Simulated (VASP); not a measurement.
# Gap of HfO2, level by level, part 6 of 6

How does the gap of HfO2 depend on the functional? The start is a cell from a database of measured crystal structures.

VASP 6.6.1, plane waves and PAW; the level of theory is named at each step.

So far, least gap on mesh and path (eV): step 2 (bands, level LDA, k 3×3×3) 3.93; step 7 (bands, level AM05, k 3×3×3) 4.04; step 8 (bands, level BLYP, k 3×3×3) 4.16; step 10 (bands, level HSE06, k 3×3×3) 5.69; step 11 (bands, level PBE + SOC) 4.09.

### 12. Bands with TB-mBJ + SOC

This step: TB-mBJ, spin-orbit coupling; plane waves and PAW (Hf_pv, O) (VASP 6.6.1).

File INCAR:

```
SYSTEM = HfO2
PREC = Accurate
ENCUT = 520
EDIFF = 1E-06
NELM = 150
ISMEAR = 0
SIGMA = 0.02
LREAL = .FALSE.
ALGO = Normal
METAGGA = MBJ
LASPH = .TRUE.
LNONCOLLINEAR = .TRUE.
MAGMOM = 0 0 0 0 0 0 0 0 0 0 0 0 0 0 0 0 0 0 0 0 0 0 0 0 0 0 0 0 0 0 0 0 0 0 0 0
NBANDS = 112
GGA_COMPAT = .FALSE.
LSORBIT = .TRUE.
LMAXMIX = 4
LORBIT = 11
LWAVE = .FALSE.
LCHARG = .FALSE.
KPAR = 8
```

File POSCAR:

```
HfO2
1.0
    5.1180000000      0.0000000000      0.0000000000
    0.0000000000      5.1857000000      0.0000000000
   -0.8586630598      0.0000000000      5.2138671406
Hf O
4 8
Direct
    0.2755000000      0.0397000000      0.2080000000
    0.7245000000      0.5397000000      0.2920000000
    0.7245000000      0.9603000000      0.7920000000
    0.2755000000      0.4603000000      0.7080000000
    0.4487000000      0.7581000000      0.4801000000
    0.5513000000      0.2581000000      0.0199000000
    0.5513000000      0.2419000000      0.5199000000
    0.4487000000      0.7419000000      0.9801000000
    0.0742000000      0.3316000000      0.3467000000
    0.9258000000      0.8316000000      0.1533000000
    0.9258000000      0.6684000000      0.6533000000
    0.0742000000      0.1684000000      0.8467000000
```

File KPOINTS:

```
Automatic mesh
0
Gamma
4 4 4
0 0 0
```

File KPOINTS_OPT:

```
Line mode
12
Line-mode
Reciprocal
  0.00000000   0.00000000   0.00000000 GAMMA
  0.00000000   0.00000000   0.50000000 Y

  0.00000000   0.00000000   0.50000000 Y
 -0.43273102   0.00000000   0.57260065 H

 -0.43273102   0.00000000   0.57260065 H
 -0.50000000   0.00000000   0.50000000 C

 -0.50000000   0.00000000   0.50000000 C
 -0.50000000   0.50000000   0.50000000 E

 -0.50000000   0.50000000   0.50000000 E
 -0.56726898   0.50000000   0.42739935 M1

 -0.56726898   0.50000000   0.42739935 M1
 -0.50000000   0.50000000   0.00000000 A

 -0.50000000   0.50000000   0.00000000 A
 -0.50000000   0.00000000   0.00000000 X

 -0.50000000   0.00000000   0.00000000 X
 -0.56726898   0.00000000   0.42739935 H1

 -0.43273102   0.50000000   0.57260065 M
  0.00000000   0.50000000   0.50000000 D

  0.00000000   0.50000000   0.50000000 D
  0.00000000   0.50000000   0.00000000 Z

  0.00000000   0.00000000   0.50000000 Y
  0.00000000   0.50000000   0.50000000 D
```

Potentials, in the order of the species: Hf_pv and O (PBE family, release 64).

On the command line:

```console
$ mpirun -np 8 vasp_ncl
```

Output:

```text
[banner, memory and clock lines left out]
running    8 mpi-ranks, on    1 nodes
[...]
[... a notice as in an earlier step ...]

 [... a notice as in an earlier step ...]

 LDA part: xc-table for (None), standard interpolation
 POSCAR, INCAR and KPOINTS ok, starting setup
[...]
entering main loop
       N       E                     dE             d eps       ncg     rms          rms(c)
DAV:   1     0.379728643776E+04    0.37973E+04   -0.49351E+04  6720   0.157E+03
DAV:   2     0.310738065547E+04   -0.68991E+03   -0.65845E+03  8112   0.418E+02
DAV:   3     0.306238417423E+04   -0.44996E+02   -0.44687E+02  8008   0.968E+01
DAV:   4     0.306154893406E+04   -0.83524E+00   -0.83236E+00  8072   0.138E+01
[...]
DAV:  75     0.308839795917E+04    0.22590E-05    0.26109E-10  3432   0.365E-06    0.271E-06
DAV:  76     0.308839796025E+04    0.10766E-05    0.22978E-10  3432   0.206E-06    0.208E-06
DAV:  77     0.308839796049E+04    0.24111E-06    0.29207E-10  3432   0.987E-07
   1 F= 0.30883980E+04 E0= 0.30883980E+04  d E =-.133276E-11  mag=     0.0000     0.0000     0.0000
 Start KPOINTS_OPT (optional k-point list driver)
k-point batch [1-30\132]
       N       E                     dE             ncg
DAV:   1    -0.388252152459E+03   -0.40675E+05     6720
DAV:   2    -0.207505828578E+05   -0.20362E+05     7920
DAV:   3    -0.221286901224E+05   -0.13781E+04     7992
DAV:   4    -0.221675097395E+05   -0.38820E+02     8376
DAV:   5    -0.221691412031E+05   -0.16315E+01     9296
DAV:   6    -0.221691625050E+05   -0.21302E-01     8528
DAV:   7    -0.221691635076E+05   -0.10027E-02     9192
DAV:   8    -0.221691635261E+05   -0.18477E-04     7544
DAV:   9    -0.221691635269E+05   -0.82210E-06     5368
[...]
k-point batch [121-132\132]
       N       E                     dE             ncg
DAV:   1     0.348892654904E+05   -0.21550E+05     2688
DAV:   2     0.266757515989E+05   -0.82135E+04     3184
DAV:   3     0.261170287750E+05   -0.55872E+03     3216
DAV:   4     0.261026073832E+05   -0.14421E+02     3352
DAV:   5     0.261019856609E+05   -0.62172E+00     3712
DAV:   6     0.261019776102E+05   -0.80507E-02     3448
DAV:   7     0.261019773073E+05   -0.30286E-03     3688
DAV:   8     0.261019773015E+05   -0.58144E-05     2992
DAV:   9     0.261019773012E+05   -0.23183E-06     2112
```

It took 34 min on 8 MPI ranks of Intel Xeon Platinum 8259CL at 2.50GHz (Skylake/Cascade Lake), shared host; peak memory 11 GiB; 4.5 h of CPU time.

OUTCAR, selected parts (step 12):

```text
  Total      -92.3590576    -94.7176791    -92.7055798      0.0000000      0.0000000     -1.7818984
  in kB    -1069.3563304  -1096.6650412  -1073.3684513      0.0000000      0.0000000    -20.6312661
  external PRESSURE =   -1079.7966076 kB  Pullay stress =       0.0000000 kB

 POSITION                                       TOTAL-FORCE (eV/Angst)
 -----------------------------------------------------------------------------------
      1.23141      0.20587      1.08448        -0.060075      0.109628     -0.445370
      3.45726      2.79872      1.52245         0.060075      0.109628      0.445370
      3.02793      4.97983      4.12938         0.060075     -0.109628      0.445370
      0.80208      2.38698      3.69142        -0.060075     -0.109628     -0.445370
      1.88420      3.93128      2.50318        -0.390031     -0.128438      0.131041
      2.80447      1.33843      0.10376         0.390031     -0.128438     -0.131041
      2.37513      1.25442      2.71069         0.390031      0.128438     -0.131041
      1.45487      3.84727      5.11011        -0.390031      0.128438      0.131041
      0.08206      1.71958      1.80765        -0.438491      0.253614     -0.301070
      4.60661      4.31243      0.79929         0.438491      0.253614      0.301070
      4.17728      3.46612      3.40622         0.438491     -0.253614      0.301070
     -0.34727      0.87327      4.41458        -0.438491     -0.253614     -0.301070
 -----------------------------------------------------------------------------------
    total drift:                                0.000000     -0.000000      0.000000

  FREE ENERGIE OF THE ION-ELECTRON SYSTEM (eV)
  ---------------------------------------------------
[...]
1       -0.000   0.000  -0.000  -0.000
    2        0.000  -0.000   0.000   0.000
    3       -0.000   0.000  -0.000  -0.000
    4        0.000  -0.000   0.000   0.000
    5       -0.000   0.000   0.000   0.000
    6        0.000  -0.000   0.000  -0.000
    7       -0.000   0.000   0.000   0.000
    8        0.000  -0.000   0.000  -0.000
    9        0.000  -0.000   0.000  -0.000
   10       -0.000   0.000   0.000   0.000
   11        0.000  -0.000   0.000  -0.000
   12       -0.000   0.000   0.000   0.000
--------------------------------------------------
tot         -0.000   0.000  -0.000  -0.000

 magnetization (y)
# of ion       s       p       d       tot
------------------------------------------
    1        0.000  -0.000   0.000   0.000
    2        0.000  -0.000   0.000   0.000
    3        0.000  -0.000   0.000   0.000
    4        0.000  -0.000   0.000   0.000
    5       -0.000  -0.000   0.000  -0.000
    6       -0.000  -0.000   0.000  -0.000
    7       -0.000  -0.000   0.000  -0.000
    8       -0.000  -0.000   0.000  -0.000
    9        0.000  -0.000   0.000  -0.000
   10        0.000  -0.000   0.000  -0.000
   11        0.000  -0.000   0.000  -0.000
   12        0.000  -0.000   0.000  -0.000
--------------------------------------------------
tot          0.000  -0.000   0.000  -0.000

 magnetization (z)
# of ion       s       p       d       tot
------------------------------------------
    1        0.000   0.000  -0.000   0.000
    2       -0.000  -0.000   0.000  -0.000
    3        0.000   0.000  -0.000   0.000
    4       -0.000  -0.000   0.000  -0.000
    5       -0.000   0.000   0.000   0.000
    6        0.000  -0.000   0.000  -0.000
    7       -0.000   0.000   0.000   0.000
    8        0.000  -0.000   0.000  -0.000
    9       -0.000   0.000   0.000   0.000
   10        0.000  -0.000   0.000  -0.000
   11       -0.000   0.000   0.000   0.000
   12        0.000  -0.000   0.000  -0.000
--------------------------------------------------
tot         -0.000  -0.000   0.000   0.000

[... 2 parts as in an earlier step ...]

[... 1 further part left out ...]
[key lines of the parts left out:]
E-fermi :   4.0389
```

Electronic bands along the path, in eV, zero at the valence-band top; v1 is the highest filled band, c1 the lowest empty one:

```tsv
point	v4	v3	v2	v1	c1	c2	c3	c4
Γ	-0.24	-0.24	0.00	0.00	6.24	6.24	6.59	6.59
0.55 of the way	-0.41	-0.41	-0.23	-0.23	6.28	6.28	6.50	6.50
Y	-0.45	-0.45	-0.45	-0.45	6.36	6.36	6.36	6.36
0.45 of the way	-0.46	-0.46	-0.40	-0.40	6.12	6.12	6.33	6.33
H	-0.62	-0.62	-0.32	-0.32	5.92	5.92	6.12	6.12
0.45 of the way	-0.54	-0.54	-0.38	-0.38	5.96	5.96	6.07	6.07
C	-0.46	-0.46	-0.46	-0.46	6.01	6.01	6.01	6.01
0.45 of the way	-0.57	-0.57	-0.56	-0.56	6.03	6.03	6.07	6.07
E	-0.74	-0.74	-0.67	-0.67	6.19	6.19	6.23	6.23
0.45 of the way	-0.73	-0.73	-0.67	-0.67	6.19	6.19	6.23	6.23
M1	-0.70	-0.70	-0.65	-0.65	6.20	6.20	6.23	6.23
0.45 of the way	-0.65	-0.65	-0.63	-0.63	6.25	6.25	6.27	6.27
A	-0.55	-0.55	-0.55	-0.55	6.30	6.30	6.30	6.30
0.45 of the way	-0.59	-0.59	-0.32	-0.32	5.99	5.99	6.28	6.28
X	-0.47	-0.47	-0.07	-0.07	5.70	5.70	6.64	6.64
0.45 of the way	-0.52	-0.52	-0.06	-0.06	5.75	5.75	6.44	6.44
H1	-0.62	-0.62	-0.32	-0.32	5.92	5.92	6.12	6.12
jump to M	-0.70	-0.70	-0.65	-0.65	6.20	6.20	6.23	6.23
0.45 of the way	-0.65	-0.65	-0.60	-0.60	6.28	6.28	6.28	6.28
D	-0.66	-0.66	-0.63	-0.63	6.47	6.47	6.53	6.53
0.45 of the way	-0.55	-0.55	-0.54	-0.54	6.51	6.51	6.56	6.56
Z	-0.46	-0.46	-0.46	-0.46	6.58	6.58	6.58	6.58
jump to Y	-0.45	-0.45	-0.45	-0.45	6.36	6.36	6.36	6.36
0.45 of the way	-0.55	-0.55	-0.55	-0.55	6.39	6.39	6.43	6.43
D	-0.66	-0.66	-0.63	-0.63	6.47	6.47	6.53	6.53
```

Of the projections kept (Hf, O), the largest for each band there, as a share of the weight inside these atoms' spheres; weight between the spheres isn't counted:

```tsv
point	v4	v3	v2	v1	c1	c2	c3	c4
Γ	O 0.92	O 0.92	O 1.00	O 1.00	Hf 0.97	Hf 0.97	Hf 0.98	Hf 0.98
Y	O 0.94	O 0.94	O 0.94	O 0.94	Hf 0.90	Hf 0.90	Hf 0.90	Hf 0.90
H	O 0.90	O 0.90	O 0.95	O 0.95	Hf 0.92	Hf 0.92	Hf 0.93	Hf 0.93
C	O 0.93	O 0.93	O 0.93	O 0.93	Hf 0.92	Hf 0.92	Hf 0.92	Hf 0.92
E	O 0.88	O 0.88	O 0.89	O 0.89	Hf 0.90	Hf 0.90	Hf 0.91	Hf 0.91
M1	O 0.89	O 0.89	O 0.89	O 0.89	Hf 0.90	Hf 0.90	Hf 0.91	Hf 0.91
```

The gap is 5.70 eV, indirect, from Γ to X. Against TB-mBJ that is -0.04 eV, on another mesh; this run took 7.7 times the core time.

### 13. The ladder as a table

This step: ladder of functionals on one cell; plane waves and PAW (VASP 6.6.1).

No new run; the numbers come from the runs before.

A gap of 0 means none; cost is the wall time of each run, as given at its step, times its ranks, without the set-up around it. Results by level, by row:

```tsv
level	gap (eV)	least direct gap (eV)	pressure (GPa)	cost (core minutes)
LDA	3.931	4.004	-9.8	18.1
PBEsol	4.009	4.082	-4.6	17.6
PBE	4.113	4.184	2.66	16.9
r2SCAN	4.62	4.688	-3.1	44.4
TB-mBJ	5.736	5.797	-	35.3
AM05	4.036	4.108	-4.56	18.1
BLYP	4.156	4.224	9.57	18.1
HSE06	5.691	5.766	-	684
PBE + SOC	4.088	4.157	2.77	91.9
TB-mBJ + SOC	5.696	5.757	-	271
```

### 14. What came out

```yaml
gap_lda: 3.93 eV
gap_pbesol: 4.01 eV
gap_pbe: 4.11 eV
gap_r2scan: 4.62 eV
gap_tb_mbj: 5.74 eV
gap_am05: 4.04 eV
gap_blyp: 4.16 eV
gap_hse06: 5.69 eV
gap_pbe_soc: 4.09 eV
gap_tb_mbj_soc: 5.70 eV
```

For HfO2, without spin-orbit coupling, the functional decides between a gap of 3.93 eV (LDA) and 5.74 eV (TB-mBJ), while across these levels the cost spans a factor of 40. HSE06 moves the gap by +1.58 eV from PBE, at about 40 times the core time, though on fewer points of the path. Spin-orbit coupling changes the PBE gap by -0.02 eV (the two runs use different meshes). Adding the spin-orbit shift of PBE (-0.02 eV) to levels run without it gives estimates of 5.67 eV for HSE06; the shift need not carry over unchanged. TB-mBJ lands +0.04 eV from HSE06 at 5.2 % of its cost. All levels use one geometry, and one mesh but for spin-orbit runs, kept coarse to afford the hybrids, so no gap here is fully converged. Costs come from a shared host, and the hybrids use PRECFOCK = Fast. These are single-particle gaps of a static lattice, without excitons or temperature.

[Lines on the potential files, build, host, timing and source positions are cut from VASP's logs without a mark.]

[Logs are printed without paths, hosts, clocks, repeated set-up lines and the standing remarks that a program may print on its own settings, such as how far it seeks lower states.]

[Hosts, paths, dates, database ids (printed as entryN), source tags and the programs' standing remarks are cut or masked in the printed files.]

[A measured line is paired with the nearest computed mode of its activity, which favours agreement.]

[In band tables of VASP the shares of atoms and orbitals are scaled to a sum of 1 inside the atoms' spheres.]
